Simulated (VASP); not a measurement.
# TiHg (P4/mmm) in VASP: notebook

The runs below take TiHg through single point, with r2SCAN.

Program: VASP 6.6.1. These are calculated values, not measurements. Logs are shortened: lines on timing, memory, paths and dates and some standing lists are left out, and cuts for length are marked.

## Step 1: The cell of the first run

It takes space group P4/mmm (No. 123, tetragonal). Conventional cell: a = 3.009 Å, b = 3.009 Å, c = 4.041 Å, α = 90.00°, β = 90.00°, γ = 90.00°. Ti (site symmetry 4/mmm) has 8 Hg at 2.93 Å and 10 Ti at 3.01 to 4.26 Å within 4.3 Å. Within 4.3 Å of Hg (site symmetry 4/mmm) lie 8 Ti at 2.93 Å and 10 Hg at 3.01 to 4.26 Å.

## Step 2: Single point, r2SCAN

File POSCAR:

```
TiHg
1.0
    3.0090000000      0.0000000000      0.0000000000
    0.0000000000      3.0090000000      0.0000000000
    0.0000000000      0.0000000000      4.0410000000
Ti Hg
1 1
Direct
    0.5000000000      0.5000000000      0.5000000000
    0.0000000000      0.0000000000      0.0000000000
```

File INCAR.step1:

```
PREC = Accurate
ENCUT = 550
ISMEAR = -1
SIGMA = 0.15
LREAL = False
LASPH = True
NELM = 120
NBANDS = 19
GGA = PE
ALGO = Normal
EDIFF = 1E-5
LWAVE = True
LCHARG = False
GGA_COMPAT = False
```

File INCAR.step2:

```
PREC = Accurate
ENCUT = 550
EDIFF = 1E-6
ISMEAR = -1
SIGMA = 0.15
LREAL = False
LASPH = True
NELM = 120
ALGO = Normal
ISIF = 2
LWAVE = False
LCHARG = False
METAGGA = R2SCAN
LMIXTAU = True
NBANDS = 19
ISTART = 1
GGA_COMPAT = False
```

File KPOINTS:

```
regular mesh
0
Gamma
  4 4 3
```

Potentials or basis: VASP PAW PBE potentials, release 64 (Ti_sv, Hg).

Command:

```console
> cat potpaw_PBE.64/Ti_sv/POTCAR potpaw_PBE.64/Hg/POTCAR > POTCAR
> cp INCAR.step1 INCAR
> mpirun -np 1 vasp_std > vasp.out
> cp INCAR.step2 INCAR
> mpirun -np 1 vasp_std > vasp.out
```

OUTCAR:

```text
PREC = Accurate
   ENCUT = 550
   EDIFF = 1E-6
   ISMEAR = -1
   LREAL = False
   LASPH = True
   NELM = 120
   ISIF = 2
   METAGGA = R2SCAN
   ISTART = 1

 ion  position               nearest neighbor table
   1  0.500  0.500  0.500-   2 2.93   2 2.93   2 2.93   2 2.93   2 2.93   2 2.93   2 2.93   2 2.93

   2  0.000  0.000  0.000-   1 2.93   1 2.93   1 2.93   1 2.93   1 2.93   1 2.93   1 2.93   1 2.93

  LATTYP: Found a simple tetragonal cell.
 ALAT       =     3.0090000000
 C/A-ratio  =     1.3429710867

  Lattice vectors:

 A1 = (   3.0090000000,   0.0000000000,   0.0000000000)
 A2 = (   0.0000000000,   3.0090000000,   0.0000000000)
 A3 = (   0.0000000000,   0.0000000000,   4.0410000000)

Analysis of symmetry for initial positions (statically):
=====================================================================
 Subroutine PRICEL returns:
 Original cell was already a primitive cell.

 Routine SETGRP: Setting up the symmetry group for a
 simple tetragonal supercell.

 Subroutine GETGRP returns: Found 16 space group operations
 (whereof 16 operations were pure point group operations)
 out of a pool of 16 trial point group operations.

The static configuration has the point symmetry D_4h.

Analysis of symmetry for dynamics (positions and initial velocities):
=====================================================================
 Subroutine PRICEL returns:
 Original cell was already a primitive cell.

 Routine SETGRP: Setting up the symmetry group for a
 simple tetragonal supercell.

 Subroutine GETGRP returns: Found 16 space group operations
 (whereof 16 operations were pure point group operations)
 out of a pool of 16 trial point group operations.

The dynamic configuration has the point symmetry D_4h.

 Subroutine INISYM returns: Found 16 space group operations
 (whereof 16 operations are pure point group operations),
 and found     1 'primitive' translations

----------------------------------------------------------------------------------------

                                     Primitive cell

  volume of cell :      36.5875

  direct lattice vectors                    reciprocal lattice vectors
     3.009000000  0.000000000  0.000000000     0.332336324  0.000000000  0.000000000
     0.000000000  3.009000000  0.000000000     0.000000000  0.332336324  0.000000000
     0.000000000  0.000000000  4.041000000     0.000000000  0.000000000  0.247463499

  length of vectors
     3.009000000  3.009000000  4.041000000     0.332336324  0.332336324  0.247463499

  position of ions in fractional coordinates (direct lattice)
     0.500000000  0.500000000  0.500000000
     0.000000000  0.000000000  0.000000000

  ion indices of the primitive-cell ions
   primitive index   ion index
                 1           1
                 2           2

----------------------------------------------------------------------------------------

 KPOINTS: regular mesh

Automatic generation of k-mesh.
 Grid dimensions read from file:
 generate k-points for:    4    4    3

 Generating k-lattice:

  Cartesian coordinates                     Fractional coordinates (reciprocal lattice)
     0.083084081  0.000000000  0.000000000     0.250000000  0.000000000  0.000000000
     0.000000000  0.083084081  0.000000000     0.000000000  0.250000000  0.000000000
     0.000000000  0.000000000  0.082487833     0.000000000  0.000000000  0.333333333

  Length of vectors
     0.083084081  0.083084081  0.082487833

  Shift w.r.t. Gamma in fractional coordinates (k-lattice)
     0.000000000  0.000000000  0.000000000

 Subroutine IBZKPT returns following result:
 ===========================================

 Found     12 irreducible k-points:

 Following reciprocal coordinates:
            Coordinates               Weight
  0.000000  0.000000  0.000000      1.000000
  0.250000  0.000000  0.000000      4.000000
  0.500000  0.000000  0.000000      2.000000
  0.250000  0.250000  0.000000      4.000000
  0.500000  0.250000  0.000000      4.000000
  0.500000  0.500000  0.000000      1.000000
  0.000000  0.000000  0.333333      2.000000
  0.250000  0.000000  0.333333      8.000000
  0.500000  0.000000  0.333333      4.000000
  0.250000  0.250000  0.333333      8.000000
  0.500000  0.250000  0.333333      8.000000
  0.500000  0.500000  0.333333      2.000000
   k-points           NKPTS =     12   k-points in BZ     NKDIM =     12   number of bands    NBANDS=     19
   number of dos      NEDOS =    301   number of ions     NIONS =      2
   total plane-waves  NPLWV =  18432
   dimension x,y,z NGX =    24 NGY =   24 NGZ =   32
   dimension x,y,z NGXF=    48 NGYF=   48 NGZF=   64
   ions per type =               1   1
   NGX,Y,Z   is equivalent  to a cutoff of  13.26, 13.26, 13.16 a.u.
   NGXF,Y,Z  is equivalent  to a cutoff of  26.52, 26.52, 26.33 a.u.
 SYSTEM =  unknown system
   PREC   = accura    normal or accurate (medium, high low for compatibility)
   ISTART =      1    job   : 0-new  1-cont  2-samecut
   ICHARG =      0    charge: 1-file 2-atom 10-const
   ISPIN  =      1    spin polarized calculation?
   LNONCOLLINEAR =      F non collinear calculations
   LSORBIT =      F    spin-orbit coupling
   LASPH  =      T    aspherical Exc in radial PAW
   ENCUT  =  550.0 eV  40.42 Ry    6.36 a.u.   5.75  5.75  7.73*2*pi/ulx,y,z
   NELM   =    120;   NELMIN=  2; NELMDL=  0     # of ELM steps
   EDIFF  = 0.1E-05   stopping-criterion for ELM
   LREAL  =      F    real-space projection
   EDIFFG = 0.1E-04   stopping-criterion for IOM
   NSW    =      0    number of steps for IOM
   IBRION =     -1    ionic relax: 0-MD 1-quasi-New 2-CG
   NFREE  =      0    steps in history (QN), initial steepest desc. (CG)
   ISIF   =      2    stress and relaxation
   ISYM   =      2    0-nonsym 1-usesym 2-fastsym
   POTIM  = 0.5000    time-step for ionic-motion
   TEBEG  =    0.0;   TEEND  =   0.0 temperature during run
   PSTRESS=    0.0 pullay stress
   NELECT =      24.0000    total number of electrons
   NUPDOWN=      -1.0000    fix difference up-down
   EMIN   =  10.00;   EMAX   =-10.00  energy-range for DOS
   EFERMI =   0.00;   METHOD = LEGACY
   ISMEAR =    -1;   SIGMA  =   0.15  broadening in eV -4-tet -1-fermi 0-gaus
   EFERMI_NEDOS =   21; number of points for ismear=-14 and -15
   IALGO  =     38    algorithm
   IMIX   =      4    mixing-type and parameters
     AMIX     =   0.40;   BMIX     =  1.00
     AMIX_MAG =   1.60;   BMIX_MAG =  1.00
  volume/ion in A,a.u.               =      18.29       123.45
  Fermi-wavevector in a.u.,A,eV,Ry     =   1.422441  2.688023 27.529178  2.023338
  Thomas-Fermi vector in A             =   2.543144
   LORBIT       =      0    0 simple, 1 ext, 2 COOP (PROOUT), +10 PAW based schemes
   METAGGA = R2SCAN    functional components
   LHFCALC =     F    Hartree Fock is set to
   AEXX    =    0.0000 exact exchange contribution
   IVDW    =     0    specifies the selected vdW correction
   LEPSILON=     F    determine dielectric tensor
   LRPA    =     F    only Hartree local field effects (RPA)
 non-spin polarized calculation
  energy-cutoff  :      550.00
  volume of cell :       36.59
 maximum number of plane-waves:      1096
 NGX is ok and might be reduce to    24
   NGX = 11   NGY = 11   NGZ = 15

 number of electron      24.0000002 magnetization

 Free energy of the ion-electron system (eV)
  ---------------------------------------------------
  ext. energy  EPLUGINS =         0.00000000
  ---------------------------------------------------
  free energy    TOTEN  =       -62.53168556 eV

  energy without entropy =      -62.35619598  energy(sigma->0) =      -62.44394077

 E-fermi :   6.6381     XC(G=0): -12.7414

 val. band max:        6.5949346224   @ k =   0.5000   0.2500   0.0000
 cond. band min:       6.6672759485   @ k =   0.2500   0.2500   0.3333
 fundamental gap:      0.0723413261
 Fermi energy:         6.6380847462

 k-point     1 :       0.0000    0.0000    0.0000
  band No.  band energies     occupation
      1     -52.9503      2.00000
      2     -28.3263      2.00000
      3     -27.9493      2.00000
      4     -27.9493      2.00000
      5      -3.4604      2.00000
      6      -2.6587      2.00000
[... 11 lines left out ...]
     18      15.5029      0.00000
     19      15.5029      0.00000

 k-point     2 :       0.2500    0.0000    0.0000
  band No.  band energies     occupation
      1     -52.9358      2.00000
      2     -28.3128      2.00000
      3     -28.0899      2.00000
      4     -27.9381      2.00000
      5      -2.6798      2.00000
      6      -1.8198      2.00000
[... 11 lines left out ...]
     18      14.5406      0.00000
     19      17.7650      0.00000

 k-point     3 :       0.5000    0.0000    0.0000
  band No.  band energies     occupation
      1     -52.9212      2.00000
      2     -28.2994      2.00000
      3     -28.2278      2.00000
      4     -27.9268      2.00000
      5      -2.3789      2.00000
      6      -1.9222      2.00000
[... 11 lines left out ...]
     18      15.7616      0.00000
     19      16.6206      0.00000

 k-point     4 :       0.2500    0.2500    0.0000
  band No.  band energies     occupation
      1     -52.9216      2.00000
      2     -28.2982      2.00000
      3     -28.0789      2.00000
      4     -28.0700      2.00000
      5      -1.7832      2.00000
      6      -1.6575      2.00000
[... 143 lines left out ...]
     18      13.6291      0.00000
     19      17.4997      0.00000

 k-point    11 :       0.5000    0.2500    0.3333
  band No.  band energies     occupation
      1     -52.9071      2.00000
      2     -28.2916      2.00000
      3     -28.2069      2.00000
      4     -28.0591      2.00000
      5      -2.1338      2.00000
      6      -1.9459      2.00000
[... 11 lines left out ...]
     18      13.3188      0.00000
     19      15.7693      0.00000

 k-point    12 :       0.5000    0.5000    0.3333
  band No.  band energies     occupation
      1     -52.8930      2.00000
      2     -28.2774      2.00000
      3     -28.1901      2.00000
      4     -28.1901      2.00000
      5      -2.5264      2.00000
      6      -1.9434      2.00000
[... 11 lines left out ...]
     18      14.4250      0.00000
     19      14.5791      0.00000

------------------------ aborting loop because EDIFF is reached ----------------------------------------

  FORCE on cell =-STRESS in cart. coord.  units (eV):
  Direction    XX          YY          ZZ          XY          YZ          ZX
  --------------------------------------------------------------------------------------
  -------------------------------------------------------------------------------------
  Total       -0.1073608     -0.1073608      0.9324773      0.0000000      0.0000000      0.0000000
  in kB       -4.7013535     -4.7013535     40.8334088      0.0000000      0.0000000      0.0000000
  external PRESSURE =      10.4769006 kB  Pullay stress =       0.0000000 kB

 VOLUME and BASIS-vectors are now :
 -----------------------------------------------------------------------------
  energy-cutoff  :      550.00
  volume of cell :       36.59
      direct lattice vectors                 reciprocal lattice vectors
     3.009000000  0.000000000  0.000000000     0.332336324  0.000000000  0.000000000
     0.000000000  3.009000000  0.000000000     0.000000000  0.332336324  0.000000000
     0.000000000  0.000000000  4.041000000     0.000000000  0.000000000  0.247463499

 POSITION                                       TOTAL-FORCE (eV/Angst)
 -----------------------------------------------------------------------------------
      1.50450      1.50450      2.02050         0.000000      0.000000      0.000000
      0.00000      0.00000      0.00000         0.000000      0.000000      0.000000
 -----------------------------------------------------------------------------------
    total drift:                                0.000000      0.000000     -0.000000

  FREE ENERGIE OF THE ION-ELECTRON SYSTEM (eV)
  ---------------------------------------------------
  free  energy   TOTEN  =       -62.5316855591 eV

  energy  without entropy=      -62.3561959842  energy(sigma->0) =      -62.44394077
```

It took 27 s on 1 thread of Intel Xeon 8481C, shared host; peak memory 0.16 GiB.

Results:

```yaml
Free_energy: -62.5317 eV
Pressure: 1.0 GPa
Band_gap_on_the_k_mesh: zero (bands 12 and 13 overlap by 0.59 eV)
```

Stress tensor (GPa, compression positive):
```
-0.47  0.00  0.00
 0.00 -0.47  0.00
 0.00  0.00  4.08
```

Levels at points of the mesh, in eV from the Fermi level:
| k point | band 8 | band 9 | band 10 | band 11 | band 12 | band 13 | band 14 | band 15 | band 16 | band 17 |
| --- | --- | --- | --- | --- | --- | --- | --- | --- | --- | --- |
| (0.00, 0.00, 0.00) | -7.65 | -7.65 | -7.18 | -0.72 | -0.42 | 0.99 | 1.97 | 1.97 | 2.70 | 7.67 |
| (0.50, 0.00, 0.00) | -7.88 | -7.46 | -4.14 | -4.02 | -1.23 | -0.56 | 1.32 | 1.78 | 3.56 | 8.09 |
| (0.50, 0.50, 0.00) | -8.13 | -6.45 | -2.42 | -0.06 | -0.06 | 1.14 | 1.14 | 1.40 | 3.10 | 4.35 |

Caveat: the k points lie up to 0.52 Å⁻¹ apart, too coarse for converged energies and pressures of a metal; the PAW data sets were made with another functional, which shifts forces and pressure a little; spin-orbit coupling is left out, which moves the levels of the heavy elements.

## Step 3: Single point, r2SCAN

POSCAR is that of step 2.

File INCAR.step1:

```
  ALGO = Normal
  EDIFF = 1E-5
  ENCUT = 550
  GGA = PE
  GGA_COMPAT = False
  ISMEAR = -1
  LASPH = True
  LCHARG = False
  LREAL = False
  LWAVE = True
  NBANDS = 19
  NELM = 120
  PREC = Accurate
  SIGMA = 0.15
```

File INCAR.step2:

```
  ALGO = Normal
  EDIFF = 1E-6
  ENCUT = 550
  GGA_COMPAT = False
  ISIF = 2
  ISMEAR = -1
  ISTART = 1
  LASPH = True
  LCHARG = False
  LMIXTAU = True
  LREAL = False
  LWAVE = False
  METAGGA = R2SCAN
  NBANDS = 19
  NELM = 120
  PREC = Accurate
  SIGMA = 0.15
```

File KPOINTS:

```
k-points
0
Gamma
  3 3 2
```

Potentials or basis: VASP PAW PBE potentials, release 64 (Ti_sv, Hg).

Command:

```console
> cat potpaw_PBE.64/Ti_sv/POTCAR potpaw_PBE.64/Hg/POTCAR > POTCAR
> cp INCAR.step1 INCAR
> mpirun -np 1 vasp_std > vasp.out
> cp INCAR.step2 INCAR
> mpirun -np 1 vasp_std > vasp.out
```

Wall time 18 s (1 thread of Intel Xeon 8481C, shared host); peak memory 0.16 GiB.

It converged, with:

```
Free energy            : -62.3007 eV
Pressure               : 0.8 GPa
Band gap on the k mesh : zero (bands 12 and 13 overlap by 0.72 eV)
```

Stress tensor (GPa, compression positive):
```
 1.32  0.00  0.00
 0.00  1.32  0.00
 0.00  0.00 -0.25
```

Levels at points of the mesh, in eV from the Fermi level:
```tsv
k point	band 10	band 11	band 12	band 13	band 14	band 15
(0.00, 0.00, 0.00)	-7.27	-0.58	-0.34	0.98	2.18	2.18
(0.00, 0.00, 0.50)	-7.13	-5.20	-0.87	0.91	1.40	1.40
```

Caveat: the k points lie up to 0.78 Å⁻¹ apart, too coarse for converged energies and pressures of a metal; the PAW data sets were made with another functional, which shifts forces and pressure a little; spin-orbit coupling is left out, which moves the levels of the heavy elements.

The gap in the log of VASP goes by the Fermi energy; the results here count the filled bands.